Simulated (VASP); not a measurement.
# Hg (I4/mmm) in VASP: single point with PBE

Aim: the single point of Hg with PBE.

Program: VASP 6.6.1. These are calculated values, not measurements. Logs are shortened: lines on timing, memory, paths and dates and some standing lists are left out, and cuts for length are marked.

## (1) The cell of the first run

It takes space group I4/mmm (No. 139, tetragonal). Conventional cell: a = 3.831 Å, b = 3.831 Å, c = 3.680 Å, α = 90.00°, β = 90.00°, γ = 90.00°. Within 4.3 Å of Hg (site symmetry 4/mmm) lie 14 Hg at 3.27 to 3.83 Å.

## (2) Single point, PBE, non-collinear spin, zero start, spin-orbit coupling

INCAR

```
PREC = Accurate
ENCUT = 520
EDIFF = 1E-7
ISMEAR = -1
SIGMA = 0.05
LREAL = False
LASPH = True
NELM = 150
ALGO = Normal
ISIF = 2
LWAVE = False
LCHARG = False
MAGMOM = 0 0 0
LORBIT = 11
LSORBIT = True
GGA_COMPAT = False
LORBMOM = True
GGA = PE
NBANDS = 23
```

KPOINTS

```
regular mesh
0
Gamma
  8 8 8
```

POSCAR

```
Hg
1.0
   -1.9154361000      1.9154361000      1.8401710600
    1.9154361000     -1.9154361000      1.8401710600
    1.9154361000      1.9154361000     -1.8401710600
Hg
1
Direct
    0.5000000000      0.5000000000      0.0000000000
```

Potentials or basis: VASP PAW PBE potentials, release 64 (Hg).

Run with:

```bash
$ cat potpaw_PBE.64/Hg/POTCAR > POTCAR
$ mpirun -np 1 vasp_ncl > vasp.out
```

OUTCAR:

```text
PREC = Accurate
   ENCUT = 520
   EDIFF = 1E-7
   ISMEAR = -1
   LREAL = False
   LASPH = True
   NELM = 150
   ISIF = 2
   LORBIT = 11
   LSORBIT = True
   GGA = PE

 ion  position               nearest neighbor table
   1  0.500  0.500  0.000-

  LATTYP: Found a body centered tetragonal cell.
 ALAT       =     3.8308722000
 C/A-ratio  =     0.9607060554

  Lattice vectors:

 A1 = (  -1.9154361000,   1.9154361000,   1.8401710600)
 A2 = (   1.9154361000,  -1.9154361000,   1.8401710600)
 A3 = (   1.9154361000,   1.9154361000,  -1.8401710600)

Analysis of symmetry for initial positions (statically):
=====================================================================
 Subroutine PRICEL returns:
 Original cell was already a primitive cell.

 Routine SETGRP: Setting up the symmetry group for a
 body centered tetragonal supercell.

 Subroutine GETGRP returns: Found 16 space group operations
 (whereof 16 operations were pure point group operations)
 out of a pool of 16 trial point group operations.

The static configuration has the point symmetry D_4h.

Analysis of symmetry for dynamics (positions and initial velocities):
=====================================================================
 Subroutine PRICEL returns:
 Original cell was already a primitive cell.

 Routine SETGRP: Setting up the symmetry group for a
 body centered tetragonal supercell.

 Subroutine GETGRP returns: Found 16 space group operations
 (whereof 16 operations were pure point group operations)
 out of a pool of 16 trial point group operations.

The dynamic configuration has the point symmetry D_4h.

Analysis of structural, dynamic, and magnetic symmetry:
=====================================================================
 Subroutine PRICEL returns:
 Original cell was already a primitive cell.

 Routine SETGRP: Setting up the symmetry group for a
 body centered tetragonal supercell.

 Subroutine GETGRP returns: Found 16 space group operations
 (whereof 16 operations were pure point group operations)
 out of a pool of 16 trial point group operations.

The overall configuration has the point symmetry D_4h.

 Subroutine INISYM returns: Found 16 space group operations
 (whereof 16 operations are pure point group operations),
 and found     1 'primitive' translations

----------------------------------------------------------------------------------------

                                     Primitive cell

  volume of cell :      27.0056

  direct lattice vectors                    reciprocal lattice vectors
    -1.915436100  1.915436100  1.840171060     0.000000000  0.261037160  0.271713870
     1.915436100 -1.915436100  1.840171060     0.261037160  0.000000000  0.271713870
     1.915436100  1.915436100 -1.840171060     0.261037160  0.261037160  0.000000000

  length of vectors
     3.274755019  3.274755019  3.274755019     0.376787508  0.376787508  0.369162292

  position of ions in fractional coordinates (direct lattice)
     0.500000000  0.500000000  0.000000000

  ion indices of the primitive-cell ions
   primitive index   ion index
                 1           1

----------------------------------------------------------------------------------------

 KPOINTS: regular mesh

Automatic generation of k-mesh.
 Grid dimensions read from file:
 generate k-points for:    8    8    8

 Generating k-lattice:

  Cartesian coordinates                     Fractional coordinates (reciprocal lattice)
     0.000000000  0.032629645  0.033964234     0.125000000  0.000000000 -0.000000000
     0.032629645  0.000000000  0.033964234     0.000000000  0.125000000 -0.000000000
     0.032629645  0.032629645  0.000000000     0.000000000  0.000000000  0.125000000

  Length of vectors
     0.047098438  0.047098438  0.046145287

  Shift w.r.t. Gamma in fractional coordinates (k-lattice)
     0.000000000  0.000000000  0.000000000

 Subroutine IBZKPT returns following result:
 ===========================================

 Found     59 irreducible k-points:

[... 45 lines left out ...]
   EDIFF  = 0.1E-06   stopping-criterion for ELM
   LREAL  =      F    real-space projection
   EDIFFG = 0.1E-05   stopping-criterion for IOM
   NSW    =      0    number of steps for IOM
   IBRION =     -1    ionic relax: 0-MD 1-quasi-New 2-CG
   NFREE  =      0    steps in history (QN), initial steepest desc. (CG)
   ISIF   =      2    stress and relaxation
   ISYM   =      2    0-nonsym 1-usesym 2-fastsym
   POTIM  = 0.5000    time-step for ionic-motion
   TEBEG  =    0.0;   TEEND  =   0.0 temperature during run
   PSTRESS=    0.0 pullay stress
   NELECT =      12.0000    total number of electrons
   NUPDOWN=      -1.0000    fix difference up-down
   EMIN   =  10.00;   EMAX   =-10.00  energy-range for DOS
   EFERMI =   0.00;   METHOD = LEGACY
   ISMEAR =    -1;   SIGMA  =   0.05  broadening in eV -4-tet -1-fermi 0-gaus
   EFERMI_NEDOS =   21; number of points for ismear=-14 and -15
   IALGO  =     38    algorithm
   IMIX   =      4    mixing-type and parameters
     AMIX     =   0.40;   BMIX     =  1.00
     AMIX_MAG =   1.60;   BMIX_MAG =  1.00
  volume/ion in A,a.u.               =      27.01       182.24
  Fermi-wavevector in a.u.,A,eV,Ry     =   1.249254  2.360748 21.233735  1.560635
  Thomas-Fermi vector in A             =   2.383303
   LORBIT       =     11    0 simple, 1 ext, 2 COOP (PROOUT), +10 PAW based schemes
   GGA     = PE    functional components
   LHFCALC =     F    Hartree Fock is set to
   AEXX    =    0.0000 exact exchange contribution
   IVDW    =     0    specifies the selected vdW correction
   LEPSILON=     F    determine dielectric tensor
   LRPA    =     F    only Hartree local field effects (RPA)
  energy-cutoff  :      520.00
  volume of cell :       27.01
 maximum number of plane-waves:      1474
   NGX = 13   NGY = 13   NGZ = 13

 number of electron      12.0000000 magnetization      -0.0000000     -0.0000000     -0.0000000

 number of electron      12.0000000 magnetization       0.0000000      0.0000000      0.0000000

 number of electron      12.0000000 magnetization       0.0000000     -0.0000000      0.0000000

 number of electron      12.0000000 magnetization      -0.0000000      0.0000000     -0.0000000

 Free energy of the ion-electron system (eV)
  ---------------------------------------------------
  ext. energy  EPLUGINS =         0.00000000
  ---------------------------------------------------
  free energy    TOTEN  =        -0.41746720 eV

  energy without entropy =       -0.41615042  energy(sigma->0) =       -0.41680881

 E-fermi :   1.4787     XC(G=0): -10.1302

 val. band max:        1.3062674847   @ k =   0.5000   0.5000   0.1250
 cond. band min:       1.4970938556   @ k =  -0.1250   0.5000   0.1250
 fundamental gap:      0.1908263709
 Fermi energy:         1.4787216388

 k-point     1 :       0.0000    0.0000    0.0000
  band No.  band energies     occupation
      1      -6.2553      1.00000
      2      -6.2553      1.00000
      3      -5.8733      1.00000
      4      -5.8733      1.00000
      5      -5.8520      1.00000
      6      -5.8520      1.00000
[... 613 lines left out ...]
     22      19.2483      0.00000
     23      21.8851      0.00000

 [... further k-points ...]

------------------------ aborting loop because EDIFF is reached ----------------------------------------

  FORCE on cell =-STRESS in cart. coord.  units (eV):
  Direction    XX          YY          ZZ          XY          YZ          ZX
  --------------------------------------------------------------------------------------
  -------------------------------------------------------------------------------------
  Total        0.1061742      0.1061742      0.1665246      0.0000000      0.0000000      0.0000000
  in kB        6.2990645      6.2990645      9.8795089      0.0000000      0.0000000      0.0000000
  external PRESSURE =       7.4925460 kB  Pullay stress =       0.0000000 kB

 VOLUME and BASIS-vectors are now :
 -----------------------------------------------------------------------------
  energy-cutoff  :      520.00
  volume of cell :       27.01
      direct lattice vectors                 reciprocal lattice vectors
    -1.915436100  1.915436100  1.840171060     0.000000000  0.261037160  0.271713870
     1.915436100 -1.915436100  1.840171060     0.261037160  0.000000000  0.271713870
     1.915436100  1.915436100 -1.840171060     0.261037160  0.261037160  0.000000000

 POSITION                                       TOTAL-FORCE (eV/Angst)
 -----------------------------------------------------------------------------------
      0.00000      0.00000      1.84017         0.000000     -0.000000      0.000000
 -----------------------------------------------------------------------------------
    total drift:                               -0.000000      0.000000     -0.000000

  FREE ENERGIE OF THE ION-ELECTRON SYSTEM (eV)
  ---------------------------------------------------
  free  energy   TOTEN  =        -0.4174672003 eV

  energy  without entropy=       -0.4161504188  energy(sigma->0) =       -0.41680881

 orbital moment (x)

 # of ion     p       d       tot
 ----------------------------------------
  1         0.000  -0.000  -0.000
 ----------------------------------------
            0.000  -0.000  -0.000

 orbital moment (y)

 # of ion     p       d       tot
 ----------------------------------------
  1        -0.000  -0.000  -0.000
 ----------------------------------------
           -0.000  -0.000  -0.000

 orbital moment (z)

 # of ion     p       d       tot
 ----------------------------------------
  1         0.000   0.000   0.000
 ----------------------------------------
            0.000   0.000   0.000

 Spin-Orbit-Coupling matrix elements

 Ion:    1  E_soc:     -0.4752182
 l=   1
     0.0000000    -0.0112009    -0.0113498
    -0.0112009     0.0000000    -0.0112009
    -0.0113498    -0.0112009     0.0000000
 l=   2
     0.0000000    -0.0139934     0.0000000    -0.0139934    -0.0539634
    -0.0139934     0.0000000    -0.0404703    -0.0140022    -0.0134823
     0.0000000    -0.0404703     0.0000000    -0.0404703     0.0000000
    -0.0139934    -0.0140022    -0.0404703     0.0000000    -0.0134823
    -0.0539634    -0.0134823     0.0000000    -0.0134823     0.0000000
 l=   3
     0.0000000     0.0000000     0.0000000     0.0000000     0.0000000     0.0000000     0.0000000
     0.0000000     0.0000000     0.0000000     0.0000000     0.0000000     0.0000000     0.0000000
     0.0000000     0.0000000     0.0000000     0.0000000     0.0000000     0.0000000     0.0000000
     0.0000000     0.0000000     0.0000000     0.0000000     0.0000000     0.0000000     0.0000000
     0.0000000     0.0000000     0.0000000     0.0000000     0.0000000     0.0000000     0.0000000
     0.0000000     0.0000000     0.0000000     0.0000000     0.0000000     0.0000000     0.0000000
     0.0000000     0.0000000     0.0000000     0.0000000     0.0000000     0.0000000     0.0000000

 total charge

# of ion       s       p       d       tot
------------------------------------------
    1        0.936   0.157   9.336  10.430

 magnetization (x)

# of ion       s       p       d       tot
------------------------------------------
    1        0.000  -0.000   0.000  -0.000

 magnetization (y)

# of ion       s       p       d       tot
------------------------------------------
    1        0.000   0.000   0.000   0.000

 magnetization (z)

# of ion       s       p       d       tot
------------------------------------------
    1        0.000   0.000   0.000   0.000
```

Run time: 19 s. Hardware: 1 thread of Intel Xeon 6975P-C (Granite Rapids), shared host; peak memory 0.22 GiB.

Results:

| Property | Result |
| --- | --- |
| Free energy | -0.4175 eV |
| Pressure | 0.7 GPa |
| Net moment | 0.00 μB per cell |
| Valence electrons inside the program's atomic spheres | Hg 10.43 |

Stress tensor (GPa, compression positive):
```
0.63 0.00 0.00
0.00 0.63 0.00
0.00 0.00 0.99
```

Moments on the atoms (μB; x, y, z):
```
Hg  0.00 0.00 0.00
```
